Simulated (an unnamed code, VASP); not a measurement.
# Cross-check of GaAs between VASP and the unnamed code

Wanted: the spread between two codes on one cell, functional and k mesh.

Main program and level: unnamed code; plane waves, with VASP 6.6.1 beside it; relaxation of cell and atoms at r2SCAN with rVV10.

**1. The starting structure**

It takes space group F-43m (No. 216, cubic). Conventional cell: a = 5.654 Å, b = 5.654 Å, c = 5.654 Å, α = 90.00°, β = 90.00°, γ = 90.00°. Nearest to As lie 4 Ga at 2.45 Å. Nearest to Ga lie 4 As at 2.45 Å. Farther neighbours are not listed.

**2. The unnamed code: relaxation of cell and atoms, r2SCAN with rVV10**

The unnamed code runs on its default PAW (the set named soft_2) files.

The relaxed volume is the usual yardstick between codes: its relative difference is about their pressure difference at one cell divided by the bulk modulus.

File input.yaml:

```yaml
crystal:
  lattice:
    - [0.0, 2.82685, 2.82685]
    - [2.82685, 0.0, 2.82685]
    - [2.82685, 2.82685, 0.0]
  atoms:
    - { symbol: As, position: [0.75, 0.75, 0.75] }
    - { symbol: Ga, position: [0.0, 0.0, 0.0] }
hamiltonian:
  xc: r2scan
  pseudopotentials: { kind: paw }
  dispersion: rvv10
kpoints:
  mp_grid: { grid: [10, 10, 10] }
scf:
  occupations: { method: gaussian, width: 0.03 }
relax:
  f_tol: 0.01
  max_steps: 60
  cell: { stress_tol: 0.05 }
output:
  forces: true
  stress: true
```

Command:

```console
> dft run input.yaml --threads 4 --pin off --max-ram 9216MiB --backend cpu --events-out ev --progress --plain --runs-dir out
```

Numbers of over 12 decimals in the logs are rounded to 6 here.

What it wrote:

```text
Engine: dft, aarch64-unknown-linux-gnu
Pseudopotentials: kind: paw
Pseudopotential: As, paw, valence charge 15, recommended cutoff 500 eV (meta_gga), As.paw
Pseudopotential: Ga, paw, valence charge 13, recommended cutoff 500 eV (meta_gga), Ga.paw
Functional definition: r2SCAN+rVV10
  parameter k0 = 0.174
  parameter k1 = 0.065
  parameter a1 = 4.9479
  exchange = r2scan_x(k0 = k0, k1 = k1, a1 = a1)
  correlation = r2scan_c + rvv10(11.95, 0.0093)
Crystal: 2 atoms, lattice volume = 45.179 Å³
Basis set: ecut = 500 eV, 1139 PW (Γ), exchange–correlation on 144×144×144 points (64 copies of the dense FFT grid, shifted against one another)
Bands: 18, of which v1, the nominal top of the filled ones, is band 14 counted from 1 (13 counted from 0)
Symmetry: 24 space group operations
Space group: F-43m (ITA 216), of the structure as read, at distance tolerance 3.6e-5 Å
k-points: 47 of 1000 (time reversal used)
Non-local potential: As, projectors of the file, l = 0: 2, l = 1: 2, l = 2: 3, l = 3: 1
Non-local potential: Ga, projectors of the file, l = 0: 2, l = 1: 2, l = 2: 3, l = 3: 1
PAW form: soft (Blöchl's): semilocal exchange-correlation on the pseudo side does not see the compensation charge
rVV10 density: all electrons in the spheres
PAW frozen core: As, regenerated for the run's functional (the file was generated under x = pbe(κ = 0.804, μ = 0.219515), c = pbe(β = 0.066725))
PAW frozen core: Ga, regenerated for the run's functional (the file was generated under x = pbe(κ = 0.804, μ = 0.219515), c = pbe(β = 0.066725))
PAW one-centre angular grid: As, 590 points (default); XC on 160 Gauss nodes
PAW one-centre angular grid: Ga, 590 points (default); XC on 160 Gauss nodes
Initial density: superposition of atomic densities (neutral atoms: chi_scale 0, normalization atom), corrected by the library's trained network
Initial wavefunctions: pseudopotential atomic-orbital guess
Functional: x = r2scan, c = r2scan + rvv10(b = 11.95, C = 0.0093); τ floored in thin density (d = 2e-4 eV/Å³)
SCF iter   1: F=—  HF=-8653.306294 eV  |F-HF|=—  |Δ(HF+E_count)|=         —  Δρ=7.69e-3  dr2=1.03e-2  dr2_τ=4.26e-3  ethr=1.77e-3  ⟨swp⟩=5.9  Hψ=4089  notcnv=0
preconditioner: auto → none  [insulator: Δε(μ)=0.932 eV  Ē_g=16.290 eV  σ=0.030 eV  W_gap=1.00  n_scr=14 (ndim 8)  ℏωp=23.4 eV  f_vac=0.088  D(μ)=0.00/eV (n_scr^D=0)  ε∞_Penn≈3.1]
SCF iter   2: F=—  HF=-8653.316317 eV  |F-HF|=—  |Δ(HF+E_count)|=   1.00e-2  Δρ=1.69e-3  dr2=1.57e-3  dr2_τ=3.29e-5  ethr=3.68e-5  ⟨swp⟩=2.1  Hψ=2074  notcnv=0
SCF iter   3: F=—  HF=-8653.315893 eV  |F-HF|=—  |Δ(HF+E_count)|=   4.23e-4  Δρ=1.53e-3  dr2=4.09e-4  dr2_τ=3.29e-6  ethr=5.61e-6  ⟨swp⟩=2.0  Hψ=1457  notcnv=0
SCF iter   4: F=—  HF=-8653.316054 eV  |F-HF|=—  |Δ(HF+E_count)|=   1.61e-4  Δρ=3.13e-4  dr2=2.23e-5  dr2_τ=4.11e-7  ethr=1.46e-6  ⟨swp⟩=3.0  Hψ=1562  notcnv=0
SCF iter   5: F=—  HF=-8653.316047 eV  |F-HF|=—  |Δ(HF+E_count)|=   6.75e-6  Δρ=5.26e-5  dr2=1.33e-6  dr2_τ=1.80e-8  ethr=7.97e-8  ⟨swp⟩=2.0  Hψ=1504  notcnv=0
SCF iter   6: F=-8653.316047 eV  HF=-8653.316047 eV  |F-HF|=1.48e-9  |Δ(HF+E_count)|=   3.24e-7  Δρ=1.24e-5  dr2=4.99e-8  dr2_τ=2.08e-9  ethr=3.57e-10  ⟨swp⟩=3.0  Hψ=3380  notcnv=0
SCF 1 converged in 6 iterations: F = -8653.316047 eV  dr2 = 4.99e-8
  greatest PAW one-centre occupation: 0.999 electrons in one spin orbital (limit 2), on the As atom at site 0 (counted from 0), in its partial waves of l = 2
relax step   1: F+E_penalty+E_count = -8653.31604717 eV  Δ(F+E_penalty+E_count) = +0.000e0 eV  max|allowed force component| = 9.888e-17 eV/Å  Δτ_max = 0.0000 Å  P = -0.293 GPa  Ω = 45.179 Å³  (6 SCF iters, dr2 threshold 1.00e-7 eV, accepted)
[...]
relax step   2: F+E_penalty+E_count = -8653.31624483 eV  Δ(F+E_penalty+E_count) = -1.977e-4 eV  max|allowed force component| = 3.827e-17 eV/Å  Δτ_max = 0.0000 Å  P = -0.037 GPa  Ω = 45.024 Å³  energy of the carried Pulay correction = +3.752e-5 eV  (4 SCF iters, dr2 threshold 2.00e-7 eV, accepted)
[...]
relax step   3: F+E_penalty+E_count = -8653.31620903 eV  Δ(F+E_penalty+E_count) = +3.579e-5 eV  max|allowed force component| = 3.556e-17 eV/Å  Δτ_max = 0.0000 Å  P = -0.038 GPa  Ω = 45.024 Å³  stress off target by 3.77e-2 GPa  SCF on the basis re-selected at this cell (its energy is not comparable with the rows above)  (5 SCF iters)
basis re-selected at this cell: Δ(F+E_penalty+E_count) = +3.579e-5 eV, ΔP = -0.001 GPa vs the last step (what re-selecting the basis moved, of the pressure what is left beyond the Pulay correction that the steps carried, after the strain that the cell walked since its last selection, with what the two solves' SCF thresholds leave and, on support functions, any second-order correction that the steps lacked; it is no m [...]
SCF converged after 5 iterations
Free energy (F): -8653.316209 eV
Harris-Foulkes:  -8653.316209 eV  (|F-HF|=5.46e-12)
Internal energy: -8653.316209 eV  (E = F + TS)
E sigma→0 (E₀):  -8653.316209 eV
Fermi energy:    8.485872 eV
--- Per-component energies (eV) ---
  E_band       = -330.168098
  E_kinetic    = 218.562238
  E_local      = -3913.181621  (includes V_loc(G=0)·N_el)
  E_nonlocal   = -242.974759
  E_hartree    = 1974.350500
  E_xc         = -134.198811
  E_vxc        = -143.256500  (∫ρ·V_xc dr)
  E_paw        = -3851.938939  (= ΣΔE_a)
  E_vpaw       = -205.531756  (= ΣTr[D̂ρ^β])
  E_aug_tail   = -0.000016  (compensation charges beyond the density's cutoff)
  E_vtau       = 7.513418  (kinetic-family band-sum trace: ∫τ·v_τ [+ j·A + Jᵃ·Aᵃ] dr)
  E_ewald      = -2701.824324
  E_core_change = -2.110478  (= ΣΔE_core)
  E_smearing   = -0.000000  (= −TS)
  E_closure    = 0.000000  (closes the sum)
  Σ components = -8653.316209   (vs F -8653.316209, Δ=0.00e0)
--- Forces (eV/Å), atoms counted from 1 ---
  atom   1  As     0.00000000     0.00000000    -0.00000000
  atom   2  Ga    -0.00000000     0.00000000     0.00000000
  max |Σ_I F_I| component: 5.84e-17 eV/Å
--- Stress (GPa, compression-positive) ---
       -0.037669       0.000000       0.000000
        0.000000      -0.037669       0.000000
        0.000000       0.000000      -0.037669
  P = ⅓ Tr σ = -0.0377 GPa (-0.377 kbar)
--- Relaxed structure (2 steps of the walk, 2 accepted, 1 SCFs on fresh bases) ---
  F+E_penalty+E_count = -8653.31620903 eV   max|allowed force component| = 3.556e-17 eV/Å   (the final SCF, on the basis selected at the relaxed cell)
  cell:  # Å, volume = 45.0240 Å³
    - [0, 2.823610, 2.823610]
    - [2.823610, 0, 2.823610]
    - [2.823610, 2.823610, 0]
  atoms:
    - { symbol: As, position: [0.750000, 0.750000, 0.750000] }
    - { symbol: Ga, position: [0, 0, 0] }
```

Elapsed: 6.6 s, on 4 threads of Arm Neoverse V2, shared host; peak memory 0.6 GiB; 25 s of CPU time.

(Part 1 of 2 ends here.)

[Lines on the potential files, build, host, timing and source positions are cut from VASP's logs without a mark.]

[Logs are printed without paths, hosts, clocks, repeated set-up lines and the standing remarks that a program may print on its own settings, such as how far it seeks lower states.]

[Hosts, paths, dates, database ids (printed as entryN), source tags and the programs' standing remarks are cut or masked in the printed files.]
